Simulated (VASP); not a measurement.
# Zn4HS4F in VASP: single point with PBEsol

Aim: the single point of Zn4HS4F with PBEsol.

Everything below comes from runs of VASP 6.6.1. Logs are shortened: lines on timing, memory, paths and dates and some standing lists are left out, and cuts for length are marked.

### 1 The cell of the first run

The cell holds a slab with vacuum, 10 atoms: a = 3.788 Å, b = 5.357 Å, c = 25.231 Å, α = 90.00°, β = 90.00°, γ = 90.00°.

### 2 Single point, PBEsol

File INCAR:

```
SYSTEM = Zn4HS4F
ALGO     = Normal         ! electronic algorithm
DIPOL    = 0.5 0.5 0.486
EDIFF    = 1E-6           ! SCF threshold, eV
ENCUT    = 520            ! plane-wave cutoff, eV
GGA      = PS             ! functional
IDIPOL   = 3            
ISIF     = 2              ! what is computed and relaxed
ISMEAR   = 0              ! smearing method
LASPH    = .True.         ! aspherical terms in the spheres
LCHARG   = .False.        ! write CHGCAR
LDIPOL   = .True.       
LREAL    = .False.        ! projectors in reciprocal space
LWAVE    = .False.        ! write WAVECAR
NBANDS   = 51             ! bands
NELM     = 100            ! most SCF steps
PREC     = Accurate       ! precision mode
SIGMA    = 0.05           ! smearing width, eV
```

File KPOINTS:

```
k-points
0
Gamma
  7 5 1
  0 0 0
```

File POSCAR:

```
Zn4HS4F
1.0
    3.7876303070      0.0000000000      0.0000000000
    0.0000000000      5.3565181495      0.0000000000
    0.0000000000      0.0000000000     25.2314454606
Zn S F H
4 4 1 1
Direct
    0.5000000000      0.5000000000      0.3368812149
    0.0000000000      0.0000000000      0.4119389501
    0.5018606785      0.4981896003      0.4890019916
    0.0020869173     -0.0556139980      0.5484232910
    0.0000000000      0.2500000000      0.3368812149
    0.5000000000      0.7500000000      0.4119389501
    0.0012191851      0.2518458477      0.4871235038
    0.4977910237      0.7288987818      0.5660978981
    0.8870121347      1.0928292920      0.6347261952
    0.6972500826      0.9753266718      0.6320727876
```

Potentials or basis: VASP PAW PBE potentials, release 64 (Zn, S, F, H).

The run is started by

```sh
$ cat potpaw_PBE.64/Zn/POTCAR potpaw_PBE.64/S/POTCAR potpaw_PBE.64/F/POTCAR potpaw_PBE.64/H/POTCAR > POTCAR
$ mpirun -np 1 vasp_std > vasp.out
```

OUTCAR:

```text
SYSTEM = Zn4HS4F
   EDIFF = 1E-6
   ENCUT = 520
   GGA = PS
   ISIF = 2
   ISMEAR = 0
   LASPH = .True.
   LREAL = .False.
   NELM = 100
   PREC = Accurate

 ion  position               nearest neighbor table
   1  0.500  0.500  0.337-   6 2.32   5 2.32   5 2.32
   2  0.000  0.000  0.412-   5 2.32   6 2.32   6 2.32   7 2.33
   3  0.502  0.498  0.489-   8 2.30   7 2.31   7 2.31   6 2.37
   4  0.002  0.944  0.548-   8 2.25   7 2.26   8 2.28   9 2.36
   5  0.000  0.250  0.337-   2 2.32   1 2.32   1 2.32
   6  0.500  0.750  0.412-   1 2.32   2 2.32   2 2.32   3 2.37
   7  0.001  0.252  0.487-   4 2.26   3 2.31   3 2.31   2 2.33
   8  0.498  0.729  0.566-   4 2.25   4 2.28   3 2.30
   9  0.887  0.093  0.635-  10 0.96   4 2.36
  10  0.697  0.975  0.632-   9 0.96

  LATTYP: Found a simple orthorhombic cell.
 ALAT       =     3.7876303070
 B/A-ratio  =     1.4142135624
 C/A-ratio  =     6.6615385915

  Lattice vectors:

 A1 = (   3.7876303070,   0.0000000000,   0.0000000000)
 A2 = (   0.0000000000,   5.3565181495,   0.0000000000)
 A3 = (   0.0000000000,   0.0000000000,  25.2314454606)

Analysis of symmetry for initial positions (statically):
=====================================================================
 Subroutine PRICEL returns:
 Original cell was already a primitive cell.

 Routine SETGRP: Setting up the symmetry group for a
 simple orthorhombic supercell.

 Subroutine GETGRP returns: Found  1 space group operations
 (whereof  1 operations were pure point group operations)
 out of a pool of  8 trial point group operations.

The static configuration has the point symmetry C_1 .

Analysis of symmetry for dynamics (positions and initial velocities):
=====================================================================
 Subroutine PRICEL returns:
 Original cell was already a primitive cell.

 Routine SETGRP: Setting up the symmetry group for a
 simple orthorhombic supercell.

 Subroutine GETGRP returns: Found  1 space group operations
 (whereof  1 operations were pure point group operations)
 out of a pool of  8 trial point group operations.

The dynamic configuration has the point symmetry C_1 .

 Subroutine INISYM returns: Found  1 space group operations
 (whereof  1 operations are pure point group operations),
 and found     1 'primitive' translations

----------------------------------------------------------------------------------------

                                     Primitive cell

  volume of cell :     511.9084

  direct lattice vectors                    reciprocal lattice vectors
     3.787630307  0.000000000  0.000000000     0.264017319  0.000000000  0.000000000
     0.000000000  5.356518150  0.000000000     0.000000000  0.186688437  0.000000000
     0.000000000  0.000000000 25.231445461     0.000000000  0.000000000  0.039633084

  length of vectors
     3.787630307  5.356518150 25.231445461     0.264017319  0.186688437  0.039633084

  position of ions in fractional coordinates (direct lattice)
     0.500000000  0.500000000  0.336881215
     0.000000000  0.000000000  0.411938950
     0.501860679  0.498189600  0.489001992
     0.002086917  0.944386002  0.548423291
     0.000000000  0.250000000  0.336881215
     0.500000000  0.750000000  0.411938950
     0.001219185  0.251845848  0.487123504
     0.497791024  0.728898782  0.566097898
     0.887012135  0.092829292  0.634726195
     0.697250083  0.975326672  0.632072788

  ion indices of the primitive-cell ions
   primitive index   ion index
                 1           1
                 2           2
                 3           3
                 4           4
                 5           5
                 6           6
                 7           7
                 8           8
                 9           9
                10          10

----------------------------------------------------------------------------------------

 KPOINTS: k-points

Automatic generation of k-mesh.
 Grid dimensions read from file:
 generate k-points for:    7    5    1

 Generating k-lattice:

  Cartesian coordinates                     Fractional coordinates (reciprocal lattice)
     0.037716760  0.000000000  0.000000000     0.142857143  0.000000000  0.000000000
     0.000000000  0.037337687  0.000000000     0.000000000  0.200000000  0.000000000
     0.000000000  0.000000000  0.039633084     0.000000000  0.000000000  1.000000000

  Length of vectors
     0.037716760  0.037337687  0.039633084

  Shift w.r.t. Gamma in fractional coordinates (k-lattice)
     0.000000000  0.000000000  0.000000000

 Subroutine IBZKPT returns following result:
 ===========================================

 Found     18 irreducible k-points:

 Following reciprocal coordinates:
            Coordinates               Weight
  0.000000  0.000000  0.000000      1.000000
  0.142857  0.000000  0.000000      2.000000
  0.285714  0.000000  0.000000      2.000000
  0.428571  0.000000  0.000000      2.000000
  0.000000  0.200000  0.000000      2.000000
  0.142857  0.200000  0.000000      2.000000
[... 10 lines left out ...]
  0.428571  0.400000  0.000000      2.000000
  0.428571 -0.400000  0.000000      2.000000
   k-points           NKPTS =     18   k-points in BZ     NKDIM =     18   number of bands    NBANDS=     51
   number of dos      NEDOS =    301   number of ions     NIONS =     10
   total plane-waves  NPLWV = 215040
   dimension x,y,z NGX =    28 NGY =   40 NGZ =  192
   dimension x,y,z NGXF=    56 NGYF=   80 NGZF=  384
   ions per type =               4   4   1   1
   NGX,Y,Z   is equivalent  to a cutoff of  12.29, 12.41, 12.65 a.u.
   NGXF,Y,Z  is equivalent  to a cutoff of  24.58, 24.83, 25.30 a.u.
 SYSTEM =  Zn4HS4F
   PREC   = accura    normal or accurate (medium, high low for compatibility)
   ISTART =      0    job   : 0-new  1-cont  2-samecut
   ICHARG =      2    charge: 1-file 2-atom 10-const
   ISPIN  =      1    spin polarized calculation?
   LNONCOLLINEAR =      F non collinear calculations
   LSORBIT =      F    spin-orbit coupling
   LASPH  =      T    aspherical Exc in radial PAW
   ENCUT  =  520.0 eV  38.22 Ry    6.18 a.u.   7.04  9.96 46.91*2*pi/ulx,y,z
   NELM   =    100;   NELMIN=  2; NELMDL= -5     # of ELM steps
   EDIFF  = 0.1E-05   stopping-criterion for ELM
   LREAL  =      F    real-space projection
   EDIFFG = 0.1E-04   stopping-criterion for IOM
   NSW    =      0    number of steps for IOM
   IBRION =     -1    ionic relax: 0-MD 1-quasi-New 2-CG
   NFREE  =      0    steps in history (QN), initial steepest desc. (CG)
   ISIF   =      2    stress and relaxation
   ISYM   =      2    0-nonsym 1-usesym 2-fastsym
   POTIM  = 0.5000    time-step for ionic-motion
   TEBEG  =    0.0;   TEEND  =   0.0 temperature during run
   PSTRESS=    0.0 pullay stress
   NELECT =      80.0000    total number of electrons
   NUPDOWN=      -1.0000    fix difference up-down
   EMIN   =  10.00;   EMAX   =-10.00  energy-range for DOS
   EFERMI =   0.00;   METHOD = LEGACY
   ISMEAR =     0;   SIGMA  =   0.05  broadening in eV -4-tet -1-fermi 0-gaus
   EFERMI_NEDOS =   21; number of points for ismear=-14 and -15
   IALGO  =     38    algorithm
   IMIX   =      4    mixing-type and parameters
     AMIX     =   0.40;   BMIX     =  1.00
     AMIX_MAG =   1.60;   BMIX_MAG =  1.00
  volume/ion in A,a.u.               =      51.19       345.45
  Fermi-wavevector in a.u.,A,eV,Ry     =   0.881808  1.666376 10.579692  0.777585
  Thomas-Fermi vector in A             =   2.002354
   LORBIT       =      0    0 simple, 1 ext, 2 COOP (PROOUT), +10 PAW based schemes
   GGA     = PS    functional components
   LHFCALC =     F    Hartree Fock is set to
   AEXX    =    0.0000 exact exchange contribution
   IVDW    =     0    specifies the selected vdW correction
   LEPSILON=     F    determine dielectric tensor
   LRPA    =     F    only Hartree local field effects (RPA)
 non-spin polarized calculation
 Gauss-broadening in eV      SIGMA  =   0.05
  energy-cutoff  :      520.00
  volume of cell :      511.91
 maximum number of plane-waves:     13822
   NGX = 15   NGY = 19   NGZ = 93

 dipolmoment           0.000000      0.000000     -0.000014 electrons x Angstroem

 number of electron      80.0000040 magnetization

 dipolmoment           0.000000      0.000000      0.064072 electrons x Angstroem

 Free energy of the ion-electron system (eV)
  ---------------------------------------------------
  ext. energy  EPLUGINS =         0.00000000
  ---------------------------------------------------
  free energy    TOTEN  =       -36.77657674 eV

  energy without entropy =      -36.77657674  energy(sigma->0) =      -36.77657674

 E-fermi :  -2.9493     XC(G=0):  -3.8261

 val. band max:       -3.1687812388   @ k =   0.0000   0.0000   0.0000
 cond. band min:      -1.3352185610   @ k =   0.0000   0.0000   0.0000
 fundamental gap:      1.8335626778
 Fermi energy:        -2.9493346923

 k-point     1 :       0.0000    0.0000    0.0000
  band No.  band energies     occupation
      1     -27.8785      2.00000
      2     -16.2563      2.00000
      3     -15.5817      2.00000
      4     -15.0822      2.00000
      5     -14.7472      2.00000
      6     -11.2447      2.00000
[... 43 lines left out ...]
     50       3.0247      0.00000
     51       3.3361      0.00000

 k-point     2 :       0.1429    0.0000    0.0000
  band No.  band energies     occupation
      1     -27.8757      2.00000
      2     -16.1557      2.00000
      3     -15.5141      2.00000
      4     -15.0482      2.00000
      5     -14.7030      2.00000
      6     -11.2688      2.00000
[... 43 lines left out ...]
     50       2.8559      0.00000
     51       2.9771      0.00000

 k-point     3 :       0.2857    0.0000    0.0000
  band No.  band energies     occupation
      1     -27.8694      2.00000
      2     -15.8899      2.00000
      3     -15.3731      2.00000
      4     -14.9753      2.00000
      5     -14.6018      2.00000
      6     -11.3225      2.00000
[... 43 lines left out ...]
     50       3.2837      0.00000
     51       3.4911      0.00000
[... 703 lines left out ...]
 k-point    17 :       0.4286    0.4000    0.0000
  band No.  band energies     occupation
      1     -27.8642      2.00000
      2     -15.4896      2.00000
      3     -15.3789      2.00000
      4     -14.9036      2.00000
      5     -14.5162      2.00000
      6     -11.3703      2.00000
[... 43 lines left out ...]
     50       3.9889      0.00000
     51       4.1976      0.00000

 k-point    18 :       0.4286   -0.4000    0.0000
  band No.  band energies     occupation
      1     -27.8641      2.00000
      2     -15.4890      2.00000
      3     -15.3793      2.00000
      4     -14.9034      2.00000
      5     -14.5162      2.00000
      6     -11.3724      2.00000
[... 43 lines left out ...]
     50       3.9732      0.00000
     51       4.2692      0.00000

------------------------ aborting loop because EDIFF is reached ----------------------------------------

 vacuum level on the upper side and lower side of the slab       (xc-potential included)         0.090        -0.482

  FORCE on cell =-STRESS in cart. coord.  units (eV):
  Direction    XX          YY          ZZ          XY          YZ          ZX
  --------------------------------------------------------------------------------------
  -------------------------------------------------------------------------------------
  Total       -0.8800656     -1.1270323     -0.5027883      0.0605375      1.0333838     -0.0130073
  in kB       -2.7544401     -3.5273994     -1.5736329      0.1894711      3.2342974     -0.0407104
  external PRESSURE =      -2.6184908 kB  Pullay stress =       0.0000000 kB

 VOLUME and BASIS-vectors are now :
 -----------------------------------------------------------------------------
  energy-cutoff  :      520.00
  volume of cell :      511.91
      direct lattice vectors                 reciprocal lattice vectors
     3.787630307  0.000000000  0.000000000     0.264017319  0.000000000  0.000000000
     0.000000000  5.356518150  0.000000000     0.000000000  0.186688437  0.000000000
     0.000000000  0.000000000 25.231445461     0.000000000  0.000000000  0.039633084

 POSITION                                       TOTAL-FORCE (eV/Angst)
 -----------------------------------------------------------------------------------
      1.89382      2.67826      8.50000         0.000369     -1.208350      1.172485
      0.00000      0.00000     10.39382        -0.000326      0.269375     -0.120785
      1.90086      2.66856     12.33823        -0.001667      0.007466     -0.004792
      0.00790      5.05862     13.83751        -0.001607     -0.005618     -0.005501
      0.00000      1.33913      8.50000         0.000326      0.671257     -0.887548
      1.89382      4.01739     10.39382         0.004027      0.259433     -0.192665
      0.00462      1.34902     12.29083         0.000974      0.008268      0.001506
      1.88545      3.90436     14.28347         0.005588     -0.004592      0.030397
      3.35967      0.49724     16.01506         0.195997      0.173900      0.020909
      2.64093      5.22436     15.94811        -0.203682     -0.171138     -0.014006
 -----------------------------------------------------------------------------------
    total drift:                               -0.001655      0.002462     -0.001643

  FREE ENERGIE OF THE ION-ELECTRON SYSTEM (eV)
  ---------------------------------------------------
  free  energy   TOTEN  =       -36.7765767373 eV

  energy  without entropy=      -36.7765767373  energy(sigma->0) =      -36.77657674

 vacuum level on the upper side and lower side of the slab         2.605         2.025
```

Run time: 8.1 min. Hardware: 1 thread of Intel Xeon 6975P-C (Granite Rapids), shared host; peak memory 0.74 GiB.

Results:

* Free energy: -36.7766 eV
* Largest force: 1.684 eV/Å
* Band gap on the k mesh: 1.83 eV, direct

Forces in eV/Å, atoms in the order of the input:
```
Zn   0.000 -1.208  1.172
Zn   0.000  0.269 -0.121
Zn  -0.002  0.007 -0.005
Zn  -0.002 -0.006 -0.006
S    0.000  0.671 -0.888
S    0.004  0.259 -0.193
S    0.001  0.008  0.002
S    0.006 -0.005  0.030
F    0.196  0.174  0.021
H   -0.204 -0.171 -0.014
```

Levels at points of the mesh, in eV from the valence-band top:
```csv
k point,band 36,band 37,band 38,band 39,band 40,band 41,band 42,band 43,band 44,band 45
"(0.00, 0.00, 0.00)",-1.20,-0.61,-0.31,-0.23,0.00,1.83,3.34,3.65,4.44,4.61
```

Caveat: the PAW data sets were made with another functional, which shifts forces and pressure a little.
